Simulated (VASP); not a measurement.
# TiRe in VASP: notebook

Runs on TiRe. Level: PBEsol. Tasks: electric field gradients.

All numbers are computed with VASP 6.6.1; they aren't measurements. Logs are shortened: lines on timing, memory, paths and dates and some standing lists are left out, and cuts for length are marked.

## 1. The cell of the first run

It takes space group R-3m (No. 166, trigonal). The conventional cell has a = 4.365 Å, b = 4.365 Å, c = 5.509 Å, α = 90.00°, β = 90.00°, γ = 120.00°. Ti (site symmetry -3m) has 8 Re at 2.68 to 2.75 Å and 6 Ti at 3.12 Å within 3.5 Å. Re (site symmetry -3m) has 8 Ti at 2.68 to 2.75 Å and 6 Re at 3.12 Å within 3.5 Å.

## 2. Electric field gradients, PBEsol (equal xy, yz and zx shear strains of +2 %)

Contents of INCAR:

```
PREC = Accurate ; ENCUT = 520
EDIFF = 1E-8 ; ISMEAR = -1
SIGMA = 0.05 ; LREAL = F
LASPH = T ; NELM = 60
ALGO = Normal ; ISIF = 2
LWAVE = F ; LCHARG = F
GGA = PS ; LEFG = T
NBANDS = 16
```

Contents of KPOINTS:

```
regular mesh
0
Gamma
  13 13 13
```

Contents of POSCAR:

```
TiRe
1.0
    3.1180000000      0.0311800000      0.0311800000
    0.0311800000      3.1180000000      0.0311800000
    0.0311800000      0.0311800000      3.1180000000
Ti Re
1 1
Direct
    0.5000000000      0.5000000000      0.5000000000
    0.0000000000      0.0000000000      0.0000000000
```

Potentials or basis: VASP PAW PBE potentials, release 64 (Ti_sv, Re).

On the command line:

```sh
cat potpaw_PBE.64/Ti_sv/POTCAR potpaw_PBE.64/Re/POTCAR > POTCAR
mpirun -np 1 vasp_std > vasp.out
```

OUTCAR:

```text
PREC = Accurate
   ENCUT = 520
   EDIFF = 1E-8
   ISMEAR = -1
   LREAL = F
   LASPH = T
   NELM = 60
   ISIF = 2
   GGA = PS

 ion  position               nearest neighbor table
   1  0.500  0.500  0.500-   2 2.68   2 2.68   2 2.68   2 2.68   2 2.68   2 2.68   2 2.75   2 2.75

   2  0.000  0.000  0.000-   1 2.68   1 2.68   1 2.68   1 2.68   1 2.68   1 2.68   1 2.75   1 2.75

  LATTYP: Found a trigonal (rhomboedric) cell.
 ALAT       =     3.1183117844
 COS(alpha) =     0.0200959808

  Lattice vectors:

 A1 = (   3.1180000000,   0.0311800000,   0.0311800000)
 A2 = (   0.0311800000,   3.1180000000,   0.0311800000)
 A3 = (   0.0311800000,   0.0311800000,   3.1180000000)

Analysis of symmetry for initial positions (statically):
=====================================================================
 Subroutine PRICEL returns:
 Original cell was already a primitive cell.

 Routine SETGRP: Setting up the symmetry group for a
 trigonal (rhombohedral) supercell.

 Subroutine GETGRP returns: Found 12 space group operations
 (whereof 12 operations were pure point group operations)
 out of a pool of 12 trial point group operations.

The static configuration has the point symmetry D_3d.

Analysis of symmetry for dynamics (positions and initial velocities):
=====================================================================
 Subroutine PRICEL returns:
 Original cell was already a primitive cell.

 Routine SETGRP: Setting up the symmetry group for a
 trigonal (rhombohedral) supercell.

 Subroutine GETGRP returns: Found 12 space group operations
 (whereof 12 operations were pure point group operations)
 out of a pool of 12 trial point group operations.

The dynamic configuration has the point symmetry D_3d.

 Subroutine INISYM returns: Found 12 space group operations
 (whereof 12 operations are pure point group operations),
 and found     1 'primitive' translations

----------------------------------------------------------------------------------------

                                     Primitive cell

  volume of cell :      30.3039

  direct lattice vectors                    reciprocal lattice vectors
     3.118000000  0.031180000  0.031180000     0.320781930 -0.003176059 -0.003176059
     0.031180000  3.118000000  0.031180000    -0.003176059  0.320781930 -0.003176059
     0.031180000  0.031180000  3.118000000    -0.003176059 -0.003176059  0.320781930

  length of vectors
     3.118311784  3.118311784  3.118311784     0.320813375  0.320813375  0.320813375

  position of ions in fractional coordinates (direct lattice)
     0.500000000  0.500000000  0.500000000
     0.000000000  0.000000000  0.000000000

  ion indices of the primitive-cell ions
   primitive index   ion index
                 1           1
                 2           2

----------------------------------------------------------------------------------------

 KPOINTS: regular mesh

Automatic generation of k-mesh.
 Grid dimensions read from file:
 generate k-points for:   13   13   13

 Generating k-lattice:

  Cartesian coordinates                     Fractional coordinates (reciprocal lattice)
     0.024675533 -0.000244312 -0.000244312     0.076923077 -0.000000000 -0.000000000
    -0.000244312  0.024675533 -0.000244312    -0.000000000  0.076923077 -0.000000000
    -0.000244312 -0.000244312  0.024675533    -0.000000000 -0.000000000  0.076923077

  Length of vectors
     0.024677952  0.024677952  0.024677952

  Shift w.r.t. Gamma in fractional coordinates (k-lattice)
     0.000000000  0.000000000  0.000000000

 Subroutine IBZKPT returns following result:
 ===========================================

 Found    231 irreducible k-points:

 Following reciprocal coordinates:
            Coordinates               Weight
  0.000000  0.000000  0.000000      1.000000
  0.076923  0.000000 -0.000000      6.000000
  0.153846  0.000000  0.000000      6.000000
  0.230769 -0.000000  0.000000      6.000000
  0.307692  0.000000  0.000000      6.000000
  0.384615  0.000000  0.000000      6.000000
[... 16 lines left out ...]
  0.384615  0.153846  0.000000     12.000000
  0.461538  0.153846  0.000000     12.000000
 [... further k-points ...]
   k-points           NKPTS =    231   k-points in BZ     NKDIM =    231   number of bands    NBANDS=     16
   number of dos      NEDOS =    301   number of ions     NIONS =      2
   total plane-waves  NPLWV =  13824
   dimension x,y,z NGX =    24 NGY =   24 NGZ =   24
   dimension x,y,z NGXF=    48 NGYF=   48 NGZF=   48
   ions per type =               1   1
   NGX,Y,Z   is equivalent  to a cutoff of  12.80, 12.80, 12.80 a.u.
   NGXF,Y,Z  is equivalent  to a cutoff of  25.59, 25.59, 25.59 a.u.
 SYSTEM =  unknown system
   PREC   = accura    normal or accurate (medium, high low for compatibility)
   ISTART =      0    job   : 0-new  1-cont  2-samecut
   ICHARG =      2    charge: 1-file 2-atom 10-const
   ISPIN  =      1    spin polarized calculation?
   LNONCOLLINEAR =      F non collinear calculations
   LSORBIT =      F    spin-orbit coupling
   LASPH  =      T    aspherical Exc in radial PAW
   ENCUT  =  520.0 eV  38.22 Ry    6.18 a.u.   5.80  5.80  5.80*2*pi/ulx,y,z
   NELM   =     60;   NELMIN=  2; NELMDL= -5     # of ELM steps
   EDIFF  = 0.1E-07   stopping-criterion for ELM
   LREAL  =      F    real-space projection
   EDIFFG = 0.1E-06   stopping-criterion for IOM
   NSW    =      0    number of steps for IOM
   IBRION =     -1    ionic relax: 0-MD 1-quasi-New 2-CG
   NFREE  =      0    steps in history (QN), initial steepest desc. (CG)
   ISIF   =      2    stress and relaxation
   ISYM   =      2    0-nonsym 1-usesym 2-fastsym
   POTIM  = 0.5000    time-step for ionic-motion
   TEBEG  =    0.0;   TEEND  =   0.0 temperature during run
   PSTRESS=    0.0 pullay stress
   NELECT =      19.0000    total number of electrons
   NUPDOWN=      -1.0000    fix difference up-down
   EMIN   =  10.00;   EMAX   =-10.00  energy-range for DOS
   EFERMI =   0.00;   METHOD = LEGACY
   ISMEAR =    -1;   SIGMA  =   0.05  broadening in eV -4-tet -1-fermi 0-gaus
   EFERMI_NEDOS =   21; number of points for ismear=-14 and -15
   IALGO  =     38    algorithm
   IMIX   =      4    mixing-type and parameters
     AMIX     =   0.40;   BMIX     =  1.00
     AMIX_MAG =   1.60;   BMIX_MAG =  1.00
  volume/ion in A,a.u.               =      15.15       102.25
  Fermi-wavevector in a.u.,A,eV,Ry     =   1.401177  2.647841 26.712285  1.963298
  Thomas-Fermi vector in A             =   2.524064
   LORBIT       =      0    0 simple, 1 ext, 2 COOP (PROOUT), +10 PAW based schemes
   GGA     = PS    functional components
   LHFCALC =     F    Hartree Fock is set to
   AEXX    =    0.0000 exact exchange contribution
   IVDW    =     0    specifies the selected vdW correction
   LEPSILON=     F    determine dielectric tensor
   LRPA    =     F    only Hartree local field effects (RPA)
 non-spin polarized calculation
  energy-cutoff  :      520.00
  volume of cell :       30.30
 maximum number of plane-waves:       849
   NGX = 11   NGY = 11   NGZ = 11

 number of electron      19.0000001 magnetization

 Free energy of the ion-electron system (eV)
  ---------------------------------------------------
  ext. energy  EPLUGINS =         0.00000000
  ---------------------------------------------------
  free energy    TOTEN  =       -22.49204969 eV

  energy without entropy =      -22.47991037  energy(sigma->0) =      -22.48598003

 E-fermi :   7.9968     XC(G=0): -13.0045

 val. band max:        7.9947163175   @ k =   0.3846   0.3846   0.0769
 cond. band min:       8.0052728144   @ k =   0.4615  -0.0000  -0.0000
 fundamental gap:      0.0105564969
 Fermi energy:         7.9967542235

 k-point     1 :       0.0000    0.0000    0.0000
  band No.  band energies     occupation
      1     -47.8483      2.00000
      2     -24.1218      2.00000
      3     -24.1175      2.00000
      4     -24.1175      2.00000
      5       0.3498      2.00000
      6       3.8469      2.00000
[... 8 lines left out ...]
     15      12.9224      0.00000
     16      17.3232      0.00000

 k-point     2 :       0.0769    0.0000   -0.0000
  band No.  band energies     occupation
      1     -47.8469      2.00000
      2     -24.1325      2.00000
      3     -24.1198      2.00000
      4     -24.1175      2.00000
      5       0.4780      2.00000
      6       3.9111      2.00000
[... 8 lines left out ...]
     15      12.7714      0.00000
     16      17.0486      0.00000

 k-point     3 :       0.1538    0.0000    0.0000
  band No.  band energies     occupation
      1     -47.8432      2.00000
      2     -24.1686      2.00000
      3     -24.1191      2.00000
      4     -24.1172      2.00000
      5       0.8504      2.00000
      6       4.1007      2.00000
[... 8 lines left out ...]
     15      12.4758      0.00000
     16      15.9930      0.00000

 k-point     4 :       0.2308   -0.0000    0.0000
  band No.  band energies     occupation
      1     -47.8379      2.00000
      2     -24.2194      2.00000
      3     -24.1179      2.00000
      4     -24.1170      2.00000
      5       1.4282      2.00000
      6       4.4057      2.00000
[... 8 lines left out ...]
     15      12.0879      0.00000
     16      14.7242      0.00000

 k-point     5 :       0.3077    0.0000    0.0000
  band No.  band energies     occupation
      1     -47.8323      2.00000
      2     -24.2730      2.00000
      3     -24.1166      2.00000
      4     -24.1166      2.00000
      5       2.1401      2.00000
      6       4.8038      2.00000
[... 8 lines left out ...]
     15      11.6310      0.00000
     16      13.5495      0.00000

 k-point     6 :       0.3846    0.0000    0.0000
  band No.  band energies     occupation
      1     -47.8276      2.00000
      2     -24.3170      2.00000
      3     -24.1164      2.00000
      4     -24.1155      2.00000
      5       2.8621      2.00000
      6       5.2417      2.00000
[... 8 lines left out ...]
     15      11.5961      0.00000
     16      12.7100      0.00000
[... 267 lines left out ...]
 k-point    21 :       0.2308    0.1538    0.0000
  band No.  band energies     occupation
      1     -47.8339      2.00000
      2     -24.2153      2.00000
      3     -24.1586      2.00000
      4     -24.1143      2.00000
      5       1.8202      2.00000
      6       4.5623      2.00000
[... 8 lines left out ...]
     15      12.9442      0.00000
     16      15.7895      0.00000

 k-point    22 :       0.3077    0.1538    0.0000
  band No.  band energies     occupation
      1     -47.8288      2.00000
      2     -24.2650      2.00000
      3     -24.1565      2.00000
      4     -24.1124      2.00000
      5       2.4570      2.00000
      6       4.8259      2.00000
[... 8 lines left out ...]
     15      12.6270      0.00000
     16      14.4163      0.00000

 k-point    23 :       0.3846    0.1538    0.0000
  band No.  band energies     occupation
      1     -47.8245      2.00000
      2     -24.3066      2.00000
      3     -24.1546      2.00000
      4     -24.1110      2.00000
      5       3.1004      2.00000
      6       5.0150      2.00000
[... 8 lines left out ...]
     15      12.1684      0.00000
     16      13.2105      0.00000

 k-point    24 :       0.4615    0.1538    0.0000
  band No.  band energies     occupation
      1     -47.8219      2.00000
      2     -24.3302      2.00000
      3     -24.1538      2.00000
      4     -24.1104      2.00000
      5       3.5711      2.00000
      6       5.0316      2.00000
[... 8 lines left out ...]
     15      11.7031      0.00000
     16      12.4558      0.00000

 [... further k-points ...]
[... 5 lines left out ...]
  --------------------------------------------------------------------------------------
  -------------------------------------------------------------------------------------
  Total       -1.4647239     -1.4647239     -1.4647239     -0.2270505     -0.2270505     -0.2270505
  in kB      -77.4403743    -77.4403743    -77.4403743    -12.0042270    -12.0042270    -12.0042270
  external PRESSURE =     -77.4403743 kB  Pullay stress =       0.0000000 kB

 VOLUME and BASIS-vectors are now :
 -----------------------------------------------------------------------------
  energy-cutoff  :      520.00
  volume of cell :       30.30
      direct lattice vectors                 reciprocal lattice vectors
     3.118000000  0.031180000  0.031180000     0.320781930 -0.003176059 -0.003176059
     0.031180000  3.118000000  0.031180000    -0.003176059  0.320781930 -0.003176059
     0.031180000  0.031180000  3.118000000    -0.003176059 -0.003176059  0.320781930

 POSITION                                       TOTAL-FORCE (eV/Angst)
 -----------------------------------------------------------------------------------
      1.59018      1.59018      1.59018         0.000000     -0.000000      0.000000
      0.00000      0.00000      0.00000        -0.000000      0.000000     -0.000000
 -----------------------------------------------------------------------------------
    total drift:                                0.000000      0.000000     -0.000000

  FREE ENERGIE OF THE ION-ELECTRON SYSTEM (eV)
  ---------------------------------------------------
  free  energy   TOTEN  =       -22.4920496941 eV

  energy  without entropy=      -22.4799103698  energy(sigma->0) =      -22.48598003

 Electric field gradients (V/A^2)
---------------------------------------------------------------------
 ion       V_xx      V_yy      V_zz      V_xy      V_xz      V_yz
---------------------------------------------------------------------
   1       0.000     0.000    -0.000     1.123     1.123     1.123
   2      -0.000    -0.000    -0.000    -1.542    -1.542    -1.542
---------------------------------------------------------------------

 Electric field gradients after diagonalization (V/A^2)
 (convention: |V_zz| > |V_xx| > |V_yy|)
----------------------------------------------------------------------
 ion       V_xx      V_yy      V_zz     asymmetry (V_yy - V_xx)/ V_zz
----------------------------------------------------------------------
   1      -1.123    -1.123     2.246       0.000
   2       1.542     1.542    -3.084       0.000
----------------------------------------------------------------------

           NMR quadrupolar parameters

 Cq : quadrupolar parameter    Cq=e*Q*V_zz/h
 eta: asymmetry parameters     (V_yy - V_xx)/ V_zz
 Q  : nuclear electric quadrupole moment in mb (millibarn)
----------------------------------------------------------------------
 ion       Cq(MHz)       eta       Q (mb)
----------------------------------------------------------------------
   1       0.005       0.000       1.000
   2      -0.007       0.000       1.000
----------------------------------------------------------------------
```

Wall time 1.8 min (1 thread of AMD EPYC 7R13 (Zen 3), shared host); peak memory 0.21 GiB.

What came out:

* Free energy: -22.4920 eV
* Pressure: -7.7 GPa
* Band gap on the k mesh: zero (an odd number of electrons rules out a gap without spin polarisation)
* Largest electric field gradient by atom: Ti +2.2; Re -3.1 V/Å²

Electric field gradients, principal values (V/Å²):
| atom | least | middle | greatest (by size) |
| --- | --- | --- | --- |
| 1 Ti | -1.123 | -1.123 | 2.246 |
| 2 Re | 1.542 | 1.542 | -3.084 |

Caveat: the cell differs from its parent crystal (equal xy, yz and zx shear strains of +2 %); the cell stands under tension; without QUAD_EFG the Cq values of the log hold for a quadrupole moment of 1 mb, not for the nuclei; the PAW data sets were made with another functional, which shifts forces and pressure a little; spin-orbit coupling is left out, which moves the levels of the heavy elements.

(Part 1 of 2 ends here.)

The gap in the log of VASP goes by the Fermi energy; the results here count the filled bands.